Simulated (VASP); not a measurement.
MgTi under changes of volume

One of the cells (19.458 Å³/atom); the others are scaled copies at fixed shape and fractional positions:

```xyz
2
Lattice="2.9135 0.0000 0.0000 -1.4568 2.5232 0.0000 0.0000 0.0000 5.2937" Properties=species:S:1:pos:R:3 pbc="T T T"
Ti    1.4568    0.8411    2.6469
Mg    0.0000    0.0000    0.0000
```

The cell comes from a database or a generator and needn't be the stable form of this composition.

| Quantity | Value |
| --- | --- |
| Program | VASP 6.6.1 |
| Functional | PBE |
| Potentials or basis | VASP PAW PBE potentials, release 64 (Ti_sv, Mg) |
| Cutoff | 520 eV |
| k mesh | 11 × 11 × 5 |
| Occupations | fermi-dirac, width 0.05 eV |
| Spin | no spin polarisation |

```csv
volume (Å³/atom),energy over the lowest point (meV/atom),pressure (GPa)
17.932,16.61,5.0
18.313,6.89,3.3
18.695,1.12,1.7
19.458,0.00,-1.0
19.839,?,?
20.221,10.76,-3.3
```

Question: What does the run at 19.839 Å³/atom give?

Answer: Energy over the lowest point 4.04 meV/atom; pressure -2.2 GPa.

Worked out: A Birch-Murnaghan fit of order 3 (a polynomial in V^(-2/3)) to the other rows has its minimum at 19.14 Å³/atom with B0 = V·E''(V) = 68 GPa and B' = 3.8 at fixed shape and positions, which overstates the stiffness. It gives 4.03 meV/atom at 19.839 Å³/atom, against the run's 4.04, and -dE/dV = -2.3 GPa, against -2.2.

Energies are extrapolated to zero smearing.

Cost: 6 timed runs behind this (PBE equation of state; inputs of 2 atoms) needed 50 to 56 s of wall time each (median 51 s), on one MPI rank of AMD EPYC 7571. Launch command: `mpirun -np 1 vasp_std > vasp.out`. The hosts were shared with other jobs.
